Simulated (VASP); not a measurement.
# MgRh (Pm-3m) in VASP: a series of runs, part 2 of 2

VASP 6.6.1.

### 3 Single point, PBEsol

This run uses another cell than the first one, of 13.70 Å³/atom.

File INCAR:

```
  PREC = Accurate
  ENCUT = 520
  EDIFF = 1E-7
  ISMEAR = -1
  SIGMA = 0.1
  LREAL = False
  LASPH = True
  NELM = 100
  ALGO = Normal
  ISIF = 2
  LWAVE = False
  LCHARG = True
  GGA = PS
  LELF = True
  LVHAR = True
  NBANDS = 16
```

File KPOINTS:

```
regular mesh
0
Gamma
  16 16 16
```

File POSCAR:

```
MgRh
1.0
    3.0150601384      0.0000000000      0.0000000000
    0.0000000000      3.0150601384      0.0000000000
    0.0000000000      0.0000000000      3.0150601384
Mg Rh
1 1
Direct
    0.0000000000      0.0000000000      0.0000000000
    0.5000000000      0.5000000000      0.5000000000
```

Potentials or basis: VASP PAW PBE potentials, release 64 (Mg, Rh_pv).

Command:

```console
cat potpaw_PBE.64/Mg/POTCAR potpaw_PBE.64/Rh_pv/POTCAR > POTCAR
mpirun -np 1 vasp_std > vasp.out
```

OUTCAR:

```text
PREC = Accurate
   ENCUT = 520
   EDIFF = 1E-7
   ISMEAR = -1
   LREAL = False
   LASPH = True
   NELM = 100
   ISIF = 2
   GGA = PS

 ion  position               nearest neighbor table
   1  0.000  0.000  0.000-   2 2.61   2 2.61   2 2.61   2 2.61   2 2.61   2 2.61   2 2.61   2 2.61

   2  0.500  0.500  0.500-   1 2.61   1 2.61   1 2.61   1 2.61   1 2.61   1 2.61   1 2.61   1 2.61

  LATTYP: Found a simple cubic cell.
 ALAT       =     3.0150601384

  Lattice vectors:

 A1 = (   3.0150601384,   0.0000000000,   0.0000000000)
 A2 = (   0.0000000000,   3.0150601384,   0.0000000000)
 A3 = (   0.0000000000,   0.0000000000,   3.0150601384)

Analysis of symmetry for initial positions (statically):
=====================================================================
 Subroutine PRICEL returns:
 Original cell was already a primitive cell.

 Routine SETGRP: Setting up the symmetry group for a
 simple cubic supercell.

 Subroutine GETGRP returns: Found 48 space group operations
 (whereof 48 operations were pure point group operations)
 out of a pool of 48 trial point group operations.

The static configuration has the point symmetry O_h .

Analysis of symmetry for dynamics (positions and initial velocities):
=====================================================================
 Subroutine PRICEL returns:
 Original cell was already a primitive cell.

 Routine SETGRP: Setting up the symmetry group for a
 simple cubic supercell.

 Subroutine GETGRP returns: Found 48 space group operations
 (whereof 48 operations were pure point group operations)
 out of a pool of 48 trial point group operations.

The dynamic configuration has the point symmetry O_h .

 Subroutine INISYM returns: Found 48 space group operations
 (whereof 48 operations are pure point group operations),
 and found     1 'primitive' translations

[... 112 lines left out ...]
   IMIX   =      4    mixing-type and parameters
     AMIX     =   0.40;   BMIX     =  1.00
     AMIX_MAG =   1.60;   BMIX_MAG =  1.00
  volume/ion in A,a.u.               =      13.70        92.48
  Fermi-wavevector in a.u.,A,eV,Ry     =   1.396138  2.638319 26.520512  1.949203
  Thomas-Fermi vector in A             =   2.519522
   LORBIT       =      0    0 simple, 1 ext, 2 COOP (PROOUT), +10 PAW based schemes
   GGA     = PS    functional components
   LHFCALC =     F    Hartree Fock is set to
   AEXX    =    0.0000 exact exchange contribution
   IVDW    =     0    specifies the selected vdW correction
   LEPSILON=     F    determine dielectric tensor
   LRPA    =     F    only Hartree local field effects (RPA)
 non-spin polarized calculation
  energy-cutoff  :      520.00
  volume of cell :       27.41
 maximum number of plane-waves:       756
 NGX is ok and might be reduce to    24
   NGX = 11   NGY = 11   NGZ = 11

 number of electron      16.9999994 magnetization

 Free energy of the ion-electron system (eV)
  ---------------------------------------------------
  ext. energy  EPLUGINS =         0.00000000
  ---------------------------------------------------
  free energy    TOTEN  =       -10.59434590 eV

  energy without entropy =      -10.55266576  energy(sigma->0) =      -10.57350583

 E-fermi :   7.5315     XC(G=0): -12.2457

 val. band max:        7.5180845438   @ k =   0.4375   0.3750   0.3125
 cond. band min:       7.5371936911   @ k =   0.5000   0.4375   0.3750
 fundamental gap:      0.0191091473
 Fermi energy:         7.5314688654

 k-point     1 :       0.0000    0.0000    0.0000
  band No.  band energies     occupation
      1     -37.6846      2.00000
      2     -37.6846      2.00000
      3     -37.6846      2.00000
      4       0.1039      2.00000
      5       4.2142      2.00000
      6       4.2142      2.00000
[... 433 lines left out ...]
      3     -37.6731      2.00000
      4       3.3168      2.00000
      5       4.4492      2.00000
      6       4.9385      2.00000
[... 8 lines left out ...]
     15      23.6240      0.00000
     16      25.5680      0.00000

 [... further k-points ...]

------------------------ aborting loop because EDIFF is reached ----------------------------------------

  FORCE on cell =-STRESS in cart. coord.  units (eV):
  Direction    XX          YY          ZZ          XY          YZ          ZX
  --------------------------------------------------------------------------------------
  -------------------------------------------------------------------------------------
  Total        1.7559915      1.7559915      1.7559915     -0.0000000      0.0000000      0.0000000
  in kB      102.6467150    102.6467150    102.6467150     -0.0000000      0.0000000      0.0000000
  external PRESSURE =     102.6467150 kB  Pullay stress =       0.0000000 kB

 VOLUME and BASIS-vectors are now :
 -----------------------------------------------------------------------------
  energy-cutoff  :      520.00
  volume of cell :       27.41
      direct lattice vectors                 reciprocal lattice vectors
     3.015060138  0.000000000  0.000000000     0.331668343  0.000000000  0.000000000
     0.000000000  3.015060138  0.000000000     0.000000000  0.331668343  0.000000000
     0.000000000  0.000000000  3.015060138     0.000000000  0.000000000  0.331668343

 POSITION                                       TOTAL-FORCE (eV/Angst)
 -----------------------------------------------------------------------------------
      0.00000      0.00000      0.00000         0.000000      0.000000      0.000000
      1.50753      1.50753      1.50753         0.000000      0.000000      0.000000
 -----------------------------------------------------------------------------------
    total drift:                                0.000000     -0.000000     -0.000000

  FREE ENERGIE OF THE ION-ELECTRON SYSTEM (eV)
  ---------------------------------------------------
  free  energy   TOTEN  =       -10.5943459000 eV

  energy  without entropy=      -10.5526657576  energy(sigma->0) =      -10.57350583
```

Run time: 23 s. Hardware: 1 thread of Intel Xeon 6975P-C (Granite Rapids), shared host; peak memory 0.19 GiB.

Results:

| Quantity | Value |
| --- | --- |
| Free energy | -10.5943 eV |
| Pressure | 10.3 GPa |
| Band gap on the k mesh | zero (an odd number of electrons rules out a gap without spin polarisation) |

Levels at points of the mesh, in eV from the Fermi level:
| k point | band 6 | band 7 | band 8 | band 9 | band 10 | band 11 | band 12 | band 13 |
| --- | --- | --- | --- | --- | --- | --- | --- | --- |
| (0.00, 0.00, 0.00) | -3.32 | -0.22 | -0.22 | -0.22 | 8.79 | 8.79 | 8.79 | 11.98 |
| (0.50, 0.00, 0.00) | -2.71 | -1.40 | -1.40 | -0.06 | 1.93 | 9.31 | 12.22 | 12.22 |
| (0.50, 0.50, 0.00) | -1.24 | -1.24 | 0.69 | 0.69 | 0.77 | 5.00 | 8.12 | 15.30 |
| (0.50, 0.50, 0.50) | -3.48 | 0.84 | 0.84 | 4.72 | 4.72 | 4.72 | 8.15 | 9.87 |

Caveat: the cell stands under pressure; the PAW data sets were made with another functional, which shifts forces and pressure a little.

### 4 Single point, PBEsol

This run uses another cell than the first one, of 13.96 Å³/atom.

File INCAR:

```
SYSTEM = MgRh
PREC     = Accurate       ! precision mode
ENCUT    = 520            ! plane-wave cutoff, eV
EDIFF    = 1E-6           ! SCF threshold, eV
ISMEAR   = -1             ! smearing method
SIGMA    = 0.1            ! smearing width, eV
LREAL    = .False.        ! projectors in reciprocal space
LASPH    = .True.         ! aspherical terms in the spheres
NELM     = 100            ! most SCF steps
ALGO     = Normal         ! electronic algorithm
ISIF     = 2              ! what is computed and relaxed
LWAVE    = .False.        ! write WAVECAR
LCHARG   = .False.        ! write CHGCAR
GGA      = PS             ! functional
NBANDS   = 16             ! bands
```

File KPOINTS:

```
regular mesh
0
Gamma
  16 16 16
  0 0 0
```

File POSCAR:

```
MgRh
1.0
    3.0334758918      0.0000000000      0.0000000000
    0.0000000000      3.0334758918      0.0000000000
    0.0000000000      0.0000000000      3.0334758918
Mg Rh
1 1
Direct
    0.0000000000      0.0000000000      0.0000000000
    0.5000000000      0.5000000000      0.5000000000
```

Command:

```console
cat potpaw_PBE.64/Mg/POTCAR potpaw_PBE.64/Rh_pv/POTCAR > POTCAR
mpirun -np 1 vasp_std > vasp.out
```

It took 23 s on 1 thread of Intel Xeon 6975P-C (Granite Rapids), shared host; peak memory 0.19 GiB.

Results (log left out):

| Item | Value |
| --- | --- |
| Free energy | -10.6221 eV |
| Pressure | 7.2 GPa |
| Band gap on the k mesh | zero (an odd number of electrons rules out a gap without spin polarisation) |

Levels at points of the mesh, in eV from the Fermi level:
| k point | band 6 | band 7 | band 8 | band 9 | band 10 | band 11 | band 12 | band 13 |
| --- | --- | --- | --- | --- | --- | --- | --- | --- |
| (0.00, 0.00, 0.00) | -3.23 | -0.22 | -0.22 | -0.22 | 8.68 | 8.68 | 8.68 | 11.86 |
| (0.50, 0.00, 0.00) | -2.68 | -1.37 | -1.37 | -0.06 | 1.87 | 9.30 | 12.11 | 12.11 |
| (0.50, 0.50, 0.00) | -1.21 | -1.21 | 0.69 | 0.69 | 0.75 | 4.89 | 7.95 | 15.12 |
| (0.50, 0.50, 0.50) | -3.40 | 0.82 | 0.82 | 4.68 | 4.68 | 4.68 | 8.00 | 9.71 |

Caveat: the cell stands under pressure; the PAW data sets were made with another functional, which shifts forces and pressure a little.

### 5 Single point, PBEsol

This run uses another cell than the first one, of 14.24 Å³/atom.

File INCAR:

```
SYSTEM = MgRh
PREC = Accurate
ENCUT = 520
EDIFF = 1E-6
ISMEAR = -1
SIGMA = 0.1
LREAL = .False.
LASPH = .True.
NELM = 100
ALGO = Normal
ISIF = 2
LWAVE = .False.
LCHARG = .False.
GGA = PS
NBANDS = 16
```

File KPOINTS:

```
Automatic mesh
0
Gamma
  16 16 16
  0 0 0
```

File POSCAR:

```
MgRh
1.0
    3.0539409093      0.0000000000      0.0000000000
    0.0000000000      3.0539409093      0.0000000000
    0.0000000000      0.0000000000      3.0539409093
Mg Rh
1 1
Direct
    0.0000000000      0.0000000000      0.0000000000
    0.5000000000      0.5000000000      0.5000000000
```

Command:

```console
cat potpaw_PBE.64/Mg/POTCAR potpaw_PBE.64/Rh_pv/POTCAR > POTCAR
mpirun -np 1 vasp_std > vasp.out
```

Wall time 23 s (1 thread of Intel Xeon 6975P-C (Granite Rapids), shared host); peak memory 0.19 GiB.

The run converged. Its results:

- Free energy: -10.6423 eV
- Pressure: 4.1 GPa
- Band gap on the k mesh: zero (an odd number of electrons rules out a gap without spin polarisation)

Levels at points of the mesh, in eV from the Fermi level:
```
           k point  band 5  band 6  band 7  band 8  band 9  band 10  band 11  band 12  band 13  band 14
(0.00, 0.00, 0.00)   -3.13   -3.13   -0.22   -0.22   -0.22     8.55     8.55     8.55    11.73    11.73
(0.50, 0.00, 0.00)   -2.66   -2.60   -1.33   -1.33   -0.06     1.81     9.28    11.98    11.98    15.55
(0.50, 0.50, 0.00)   -2.72   -1.17   -1.17    0.68    0.68     0.72     4.77     7.76    14.92    15.47
(0.50, 0.50, 0.50)   -3.31   -3.31    0.78    0.78    4.64     4.64     4.64     7.84     9.53     9.53
```

Caveat: the cell stands under pressure; the PAW data sets were made with another functional, which shifts forces and pressure a little.

### 6 Single point, PBEsol

This run uses another cell than the first one, of 14.44 Å³/atom.

File INCAR:

```
SYSTEM = MgRh
PREC = Accurate ; ENCUT = 520
EDIFF = 1E-6 ; ISMEAR = -1
SIGMA = 0.1 ; LREAL = .FALSE.
LASPH = .TRUE. ; NELM = 100
ALGO = Normal ; ISIF = 2
LWAVE = .FALSE. ; LCHARG = .FALSE.
GGA = PS ; NBANDS = 16
```

File KPOINTS:

```
regular mesh
0
G
  16 16 16
  0 0 0
```

File POSCAR:

```
MgRh
1.0
    3.0682792615      0.0000000000      0.0000000000
    0.0000000000      3.0682792615      0.0000000000
    0.0000000000      0.0000000000      3.0682792615
Mg Rh
1 1
Direct
    0.0000000000      0.0000000000      0.0000000000
    0.5000000000      0.5000000000      0.5000000000
```

Potentials or basis: VASP PAW PBE potentials, release 64 (Mg, Rh_pv).

Command:

```console
cat potpaw_PBE.64/Mg/POTCAR potpaw_PBE.64/Rh_pv/POTCAR > POTCAR
mpirun -np 1 vasp_std > vasp.out
```

Run time: 23 s. Hardware: 1 thread of Intel Xeon 6975P-C (Granite Rapids), shared host; peak memory 0.19 GiB.

The run converged. Its results:

| Item | Value |
| --- | --- |
| Free energy | -10.6504 eV |
| Pressure | 2.1 GPa |
| Band gap on the k mesh | zero (an odd number of electrons rules out a gap without spin polarisation) |

Levels at points of the mesh, in eV from the Fermi level:
```
           k point  band 5  band 6  band 7  band 8  band 9  band 10  band 11  band 12  band 13  band 14
(0.00, 0.00, 0.00)   -3.06   -3.06   -0.21   -0.21   -0.21     8.47     8.47     8.47    11.64    11.64
(0.50, 0.00, 0.00)   -2.65   -2.54   -1.31   -1.31   -0.06     1.76     9.26    11.89    11.89    15.43
(0.50, 0.50, 0.00)   -2.67   -1.15   -1.15    0.68    0.68     0.70     4.69     7.63    14.78    15.38
(0.50, 0.50, 0.50)   -3.25   -3.25    0.76    0.76    4.61     4.61     4.61     7.73     9.41     9.41
```

Caveat: the PAW data sets were made with another functional, which shifts forces and pressure a little.

### 7 Overview

```csv
cell,gap on the mesh (eV),pressure (GPa)
"a = 2.987 Å, 2 atoms",none,15.4
"a = 3.015 Å, 2 atoms",none,10.3
"a = 3.033 Å, 2 atoms",none,7.2
"a = 3.054 Å, 2 atoms",none,4.1
"a = 3.068 Å, 2 atoms",none,2.1
```

Alike in all rows: task single point; level PBEsol; potentials or basis VASP PAW PBE potentials, release 64 (Mg, Rh_pv); no spin polarisation; k mesh 16 × 16 × 16; cutoff (eV) 520; smearing fermi-dirac 0.1 eV.

Caveats: the PAW data sets were made with another functional, which shifts forces and pressure a little; the cell stands under pressure (at least some runs).

Total energies depend on the potentials used, so only differences within one code and one set of settings carry meaning.
